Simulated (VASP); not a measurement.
# TaCr3: accuracy against cost in the speed settings and plane-wave cutoff, part 2 of 7

A convergence test on TaCr3: the speed settings and plane-wave cutoff. The atoms are off their equilibrium sites, so that forces can be compared too. The series runs use PBE, on a cell relaxed with PBE. The cell is invented: it takes the structure of a Materials Project entry for TaCo3 (space group 194 there), with some of its atoms replaced by other elements, volume scaled by an estimate. It may not be a known or stable phase.

VASP 6.6.1; PBE, spin-polarised from a ferromagnetic start; plane waves and PAW (Ta_pv, Cr_pv); invented cell.

Still holding for the runs below: The k-mesh is coarse for a metal.

So far: Starting point; Rough relaxation of the start cell.

## 2. Rough relaxation of the start cell (continued)

The steps of the relaxation:

| step | energy less that of the first step (eV) | largest force (eV/Å) | pressure (GPa) | volume (Å³) |
| --- | --- | --- | --- | --- |
| 1 | 0.0000 | 0.1840 | -10.60 | 116.41 |
| 2 | 0.1008 | 0.1466 | 19.95 | 100.90 |
| 3 | -0.3299 | 0.1406 | 1.00 | 108.61 |
| 4 | -0.4058 | 0.0444 | 1.16 | 108.64 |
| 5 | -0.4648 | 0.3511 | 1.18 | 108.59 |
| 6 | -0.0571 | 1.1934 | 5.16 | 108.14 |
| 7 | -0.4678 | 0.3899 | 1.26 | 108.57 |
| 8 | -0.4988 | 0.3283 | -3.00 | 110.59 |
| 9 | -0.5006 | 0.3425 | -2.01 | 110.19 |
| 10 | -0.5341 | 0.1836 | -0.66 | 109.34 |
| 11 | -0.5364 | 0.0818 | 0.51 | 108.90 |
| 12 | -0.5369 | 0.1206 | 0.14 | 109.05 |
| 13 | -0.5450 | 0.0049 | -0.32 | 109.12 |

| conventional cell, symmetrised | before | after | change |
| --- | --- | --- | --- |
| a (Å) | 5.509 | 5.195 | -5.7 % |
| b (Å) | 5.509 | 5.195 | -5.7 % |
| c (Å) | 4.429 | 4.669 | +5.4 % |
| volume (Å³/atom) | 14.55 | 13.64 | -6.3 % |

The atoms that moved most (Å, as changes of fractional coordinates times the final cell):

| atom | dx | dy | dz | length |
| --- | --- | --- | --- | --- |
| Cr5 | 0.026 | -0.015 | 0.000 | 0.030 |
| Cr8 | -0.026 | 0.015 | 0.000 | 0.030 |
| Cr3 | 0.000 | 0.030 | 0.000 | 0.030 |
| Cr6 | 0.000 | -0.030 | 0.000 | 0.030 |
| Cr4 | -0.026 | -0.015 | 0.000 | 0.030 |
| Cr7 | 0.026 | 0.015 | 0.000 | 0.030 |

Final coordinates:

```
Ta Cr
1.0
     5.19459    0.00000    0.00000
    -2.59730    4.49865    0.00000
     0.00000    0.00000    4.66937
Ta Cr
2 6
Direct
  0.66667 0.33333 0.75000
  0.33333 0.66667 0.25000
  0.16107 0.32215 0.75000
  0.67785 0.83893 0.75000
  0.16107 0.83893 0.75000
  0.83893 0.67785 0.25000
  0.32215 0.16107 0.25000
  0.83893 0.16107 0.25000
```

This step gave:

| Item | Value |
| --- | --- |
| electrons | 94 |
| bands | 62 |
| irreducible k points | 12 |
| symmetry operations | 24 |
| free energy (TOTEN) | -77.2007 eV |
| energy at zero smearing | -77.1511 eV |
| Fermi energy | 8.688 eV |
| pressure | -0.3225 GPa |
| metallic | yes |
| SCF cycles over all ionic steps | 164 |

The spin moment in the PAW sphere vanishes on all atoms.

It ends with a largest force of 0.005 eV/Å and a pressure of -0.32 GPa.

## 3. Second relaxation

A relaxation keeps the plane waves of the cell it began with, so it is repeated from the new cell, on a basis made for it.

INCAR

```
SYSTEM = TaCr3
PREC = Normal
ENCUT = 400
EDIFF = 1E-05
NELM = 60
ISMEAR = -1
SIGMA = 0.05
LREAL = .FALSE.
ALGO = Fast
GGA = PE
NBANDS = 62
ISPIN = 2
MAGMOM = 0 0 3 3 3 3 3 3
LMAXMIX = 4
LORBIT = 11
LWAVE = .FALSE.
LCHARG = .FALSE.
KPAR = 8
IBRION = 2
NSW = 40
ISIF = 3
EDIFFG = -0.04
```

POSCAR

```
TaCr3
1.0
    5.1945927867      0.0000000320      0.0000000000
   -2.5972968372      4.4986492259      0.0000000000
    0.0000000000      0.0000000000      4.6693670099
Ta Cr
2 6
Direct
    0.6666666700      0.3333333300      0.7500000000
    0.3333333300      0.6666666700      0.2500000000
    0.1610725294      0.3221450689      0.7500000000
    0.6778549312      0.8389274706      0.7500000000
    0.1610725294      0.8389274706      0.7500000000
    0.8389274706      0.6778549311      0.2500000000
    0.3221450688      0.1610725294      0.2500000000
    0.8389274706      0.1610725294      0.2500000000
```

KPOINTS

```
Automatic mesh
0
Gamma
4 4 4
0 0 0
```

The projector-augmented-wave data sets are Ta_pv and Cr_pv (PBE family, release 64).

The run is started by

```console
> mpirun -np 8 vasp_std
```

Log:

```text
[banner, memory and clock lines left out]
running    8 mpi-ranks, on    1 nodes
 distrk:  each k-point on    1 cores,    8 groups
 distr:  one band on    1 cores,    1 groups

 POSCAR found type information on POSCAR TaCr
 POSCAR found :  2 types and       8 ions
 [... a notice as in an earlier step ...]

 LDA part: xc-table for (Slater+PW92), standard interpolation
 POSCAR, INCAR and KPOINTS ok, starting setup
 FFT: planning ... GRIDC
 FFT: planning ... GRID_SOFT
 FFT: planning ... GRID
 WAVECAR not read
 entering main loop
       N       E                     dE             d eps       ncg     rms          rms(c)
DAV:   1     0.113743879512E+04    0.11374E+04   -0.45297E+04  3040   0.153E+03
DAV:   2     0.249963675960E-01   -0.11374E+04   -0.11000E+04  2982   0.514E+02
DAV:   3    -0.799021195395E+02   -0.79927E+02   -0.74771E+02  3838   0.140E+02
DAV:   4    -0.833082066557E+02   -0.34061E+01   -0.33017E+01  3632   0.249E+01
DAV:   5    -0.834065768156E+02   -0.98370E-01   -0.98109E-01  3704   0.417E+00    0.433E+01
RMM:   6    -0.810249747247E+02    0.23816E+01   -0.98699E+01  3031   0.486E+01    0.208E+01
RMM:   7    -0.769166158387E+02    0.41084E+01   -0.17417E+01  2976   0.229E+01    0.114E+01
RMM:   8    -0.768619414096E+02    0.54674E-01   -0.44102E+00  3055   0.884E+00    0.391E+00
RMM:   9    -0.769925511011E+02   -0.13061E+00   -0.11788E+00  3286   0.305E+00    0.247E+00
RMM:  10    -0.770554592337E+02   -0.62908E-01   -0.37437E-01  3454   0.159E+00    0.173E+00
RMM:  11    -0.771221254457E+02   -0.66666E-01   -0.21480E-01  3493   0.117E+00    0.110E+00
RMM:  12    -0.771502234537E+02   -0.28098E-01   -0.10019E-01  3550   0.777E-01    0.696E-01
RMM:  13    -0.771639507188E+02   -0.13727E-01   -0.69403E-02  3726   0.687E-01    0.234E-01
RMM:  14    -0.771644138864E+02   -0.46317E-03   -0.84550E-03  3511   0.276E-01    0.225E-01
RMM:  15    -0.771653403434E+02   -0.92646E-03   -0.44242E-03  3804   0.185E-01    0.108E-01
RMM:  16    -0.771656149231E+02   -0.27458E-03   -0.17959E-03  3507   0.117E-01    0.446E-02
RMM:  17    -0.771656506311E+02   -0.35708E-04   -0.34826E-04  3221   0.537E-02    0.351E-02
RMM:  18    -0.771656621368E+02   -0.11506E-04   -0.99847E-05  2893   0.291E-02    0.214E-02
RMM:  19    -0.771656691031E+02   -0.69663E-05   -0.89369E-05  2785   0.267E-02
   1 F= -.77165669E+02 E0= -.77116111E+02  d E =-.771657E+02  mag=     0.0035
 curvature:   0.00 expect dE= 0.000E+00 dE for cont linesearch  0.000E+00
 trial: gam= 0.00000 g(F)=  0.132E-04 g(S)=  0.260E-02 ort = 0.000E+00 (trialstep = 0.100E+01)
 search vector abs. value=  0.261E-02
 bond charge predicted
       N       E                     dE             d eps       ncg     rms          rms(c)
DAV:   1    -0.772319640076E+02   -0.66302E-01   -0.13322E+00  3298   0.853E+00    0.234E+00
RMM:   2    -0.772087959349E+02    0.23168E-01   -0.71816E-01  2998   0.417E+00    0.136E+00
RMM:   3    -0.771652341602E+02    0.43562E-01   -0.11528E-01  2976   0.197E+00    0.325E-01
RMM:   4    -0.771648622983E+02    0.37186E-03   -0.21495E-02  3099   0.468E-01    0.210E-01
RMM:   5    -0.771646483667E+02    0.21393E-03   -0.27584E-03  3294   0.224E-01    0.120E-01
RMM:   6    -0.771647191954E+02   -0.70829E-04   -0.11094E-03  3131   0.985E-02    0.503E-02
RMM:   7    -0.771646889633E+02    0.30232E-04   -0.43270E-04  3037   0.939E-02    0.223E-02
RMM:   8    -0.771646952413E+02   -0.62780E-05   -0.13732E-04  2911   0.379E-02    0.159E-02
RMM:   9    -0.771646958544E+02   -0.61309E-06   -0.20142E-05  1958   0.149E-02
   2 F= -.77164696E+02 E0= -.77115880E+02  d E =0.973249E-03  mag=    -0.0008
 trial-energy change:    0.000973  1 .order    0.000821   -0.002613    0.004256
 step:   0.3502(harm=  0.3804)  dis= 0.00011  next Energy=   -77.166120 (dE=-0.451E-03)
 bond charge predicted
       N       E                     dE             d eps       ncg     rms          rms(c)
DAV:   1    -0.771951244144E+02   -0.30429E-01   -0.56653E-01  3272   0.558E+00    0.153E+00
RMM:   2    -0.771867392471E+02    0.83852E-02   -0.32060E-01  2998   0.276E+00    0.922E-01
RMM:   3    -0.771664111695E+02    0.20328E-01   -0.51063E-02  2976   0.131E+00    0.205E-01
RMM:   4    -0.771662816350E+02    0.12953E-03   -0.97124E-03  3110   0.303E-01    0.146E-01
RMM:   5    -0.771661205270E+02    0.16111E-03   -0.11775E-03  3101   0.144E-01    0.852E-02
RMM:   6    -0.771661681368E+02   -0.47610E-04   -0.73665E-04  2954   0.817E-02    0.458E-02
RMM:   7    -0.771661221555E+02    0.45981E-04   -0.35553E-04  2696   0.806E-02    0.181E-02
RMM:   8    -0.771661228434E+02   -0.68786E-06   -0.59525E-05  2482   0.319E-02
   3 F= -.77166123E+02 E0= -.77116827E+02  d E =-.453740E-03  mag=    -0.0001
 curvature:  -0.19 expect dE=-0.871E-05 dE for cont linesearch -0.204E-05
 trial: gam=-0.04651 g(F)=  0.109E-05 g(S)=  0.448E-04 ort = 0.167E-03 (trialstep = 0.870E+00)
 search vector abs. value=  0.360E-04
 reached required accuracy - stopping structural energy minimisation
```

Elapsed: 18 s, on 8 MPI ranks of Intel Xeon 6975P-C (Granite Rapids), shared host; peak memory 1.9 GiB.

Parts of OUTCAR (step 3):

```text
  LATTYP: Found a hexagonal cell.
 ALAT       =     5.1945927867
 C/A-ratio  =     0.8988899037

 Found     12 irreducible k-points:

   ENCUT  =  400.0 eV  29.40 Ry    5.42 a.u.   8.47  8.47  7.61*2*pi/ulx,y,z

   NELECT =      94.0000    total number of electrons

 E-fermi :   8.7152

 spin component 1
 k-point     1 :       0.0000    0.0000    0.0000
  band No.  band energies     occupation
    ...
     44       8.3854      0.99863
     45       8.5375      0.97219
     46       8.5420      0.96961
     47       8.6081      0.89486
     48       8.6081      0.89485
     49       8.7778      0.22230
     50       8.8738      0.04019
     51       8.8738      0.04019
     52       8.8784      0.03680
     53       8.8784      0.03680
    ...

 k-point     2 :       0.2500    0.0000    0.0000
  band No.  band energies     occupation
    ...
     45       8.3633      0.99912
     46       8.4613      0.99381
     47       8.5407      0.97041
     48       8.6166      0.87770
     49       8.6859      0.64225
     50       8.7235      0.45821
     51       8.9162      0.01763
     52       8.9197      0.01645
     53       9.1769      0.00010
     54       9.5134      0.00000
    ...

 k-point     3 :       0.5000    0.0000    0.0000
  band No.  band energies     occupation
    ...
     44       7.9880      1.00000
     45       8.2476      0.99991
     46       8.4361      0.99625
     47       8.6299      0.84627
     48       8.6809      0.66486
     49       8.7871      0.19169
     50       8.8527      0.06001
     51       9.0044      0.00306
     52       9.1030      0.00043
     53       9.3704      0.00000
    ...

 k-point     4 :       0.2500    0.2500    0.0000
  band No.  band energies     occupation
    ...
     44       8.1707      0.99998
     45       8.1834      0.99998
     46       8.2736      0.99985
     47       8.3399      0.99945
     48       8.5387      0.97153
     49       8.7988      0.15816
     50       8.8199      0.10954
     51       9.0979      0.00047
     52       9.1300      0.00025
     53       9.3862      0.00000
    ...

  Total       -0.0443966     -0.0443966      0.0590676      0.0000000     -0.0000000     -0.0000000
  in kB       -0.6533792     -0.6533792      0.8692909      0.0000001     -0.0000000     -0.0000000
  external PRESSURE =      -0.1458225 kB  Pullay stress =       0.0000000 kB

  energy-cutoff  :      400.00
  volume of cell :      108.87
      direct lattice vectors                 reciprocal lattice vectors
     5.189751530  0.000000032  0.000000000     0.192687452  0.111248173 -0.000000000
    -2.594876208  4.494456575  0.000000000    -0.000000001  0.222496308  0.000000000
     0.000000000  0.000000000  4.667355258     0.000000000  0.000000000  0.214254100

 POSITION                                       TOTAL-FORCE (eV/Angst)
 -----------------------------------------------------------------------------------
      2.59488      1.49815      3.50052         0.000000      0.000000      0.000000
     -0.00000      2.99630      1.16684        -0.000000      0.000000      0.000000
     -0.00000      1.44775      3.50052         0.000000     -0.001938      0.000000
      1.34108      3.77058      3.50052         0.001679      0.000969      0.000000
     -1.34108      3.77058      3.50052        -0.001679      0.000969      0.000000
      2.59488      3.04670      1.16684        -0.000000      0.001938     -0.000000
      1.25379      0.72388      1.16684        -0.001679     -0.000969      0.000000
      3.93596      0.72388      1.16684         0.001679     -0.000969      0.000000
 -----------------------------------------------------------------------------------
    total drift:                               -0.000019      0.000011     -0.000000

  FREE ENERGIE OF THE ION-ELECTRON SYSTEM (eV)
  ---------------------------------------------------
  free  energy   TOTEN  =       -77.1661228434 eV

  energy  without entropy=      -77.0675319679  energy(sigma->0) =      -77.11682741

 total charge
# of ion       s       p       d       tot
------------------------------------------
    1        0.409   6.195   2.431   9.035
    2        0.409   6.195   2.431   9.035
    3        0.422   6.337   4.198  10.956
    4        0.422   6.337   4.198  10.956
    5        0.422   6.337   4.198  10.956
    6        0.422   6.337   4.198  10.956
    7        0.422   6.337   4.198  10.956
    8        0.422   6.337   4.198  10.956
--------------------------------------------------
tot          3.348  50.410  30.051  83.809

 magnetization (x)
# of ion       s       p       d       tot
------------------------------------------
    1       -0.000  -0.000   0.000   0.000
    2       -0.000  -0.000   0.000   0.000
    3        0.000  -0.000  -0.000  -0.000
    4        0.000  -0.000  -0.000  -0.000
    5        0.000  -0.000  -0.000  -0.000
    6        0.000  -0.000  -0.000  -0.000
    7        0.000  -0.000  -0.000  -0.000
    8        0.000  -0.000  -0.000  -0.000
--------------------------------------------------
tot          0.000  -0.000  -0.000  -0.000

[... 6 parts as in an earlier step ...]

[... 10 further parts left out ...]
```

CONTCAR:

```
TaCr3
   1.00000000000000
     5.1897515304898763    0.0000000324180059    0.0000000000000000
    -2.5948762082934471    4.4944565750328556    0.0000000000000000
     0.0000000000000000    0.0000000000000000    4.6673552579930417
  Ta              Cr
     2     6
Direct
     0.6666666699999979    0.3333333300000021    0.7500000000000000
     0.3333333300000021    0.6666666699999979    0.2500000000000000
     0.1610599319874220    0.3221198740748597    0.7500000000000000
     0.6778801260251490    0.8389400680125780    0.7500000000000000
     0.1610599319874352    0.8389400680125579    0.7500000000000000
     0.8389400680125780    0.6778801259251404    0.2500000000000000
     0.3221198739748509    0.1610599319874220    0.2500000000000000
     0.8389400680125648    0.1610599319874422    0.2500000000000000
```

Little changed from the start: no atom moved by 0.005 Å and no cell edge by 0.1 %.

This step gave:

* free energy (TOTEN): -77.1661 eV
* energy at zero smearing: -77.1168 eV
* Fermi energy: 8.715 eV
* pressure: -0.01458 GPa
* SCF cycles over all ionic steps: 36

It ends with a largest force of 0.002 eV/Å and a pressure of -0.01 GPa.

(Continued in part 3 of 7.)

[Lines on the potential files, build, host, timing and source positions are cut from VASP's logs without a mark.]

[Logs are printed without paths, hosts, clocks, repeated set-up lines and the standing remarks that a program may print on its own settings, such as how far it seeks lower states.]

[Hosts, paths, dates, database ids (printed as entryN), source tags and the programs' standing remarks are cut or masked in the printed files.]

[A measured line is paired with the nearest computed mode of its activity, which favours agreement.]

[In band tables of VASP the shares of atoms and orbitals are scaled to a sum of 1 inside the atoms' spheres.]
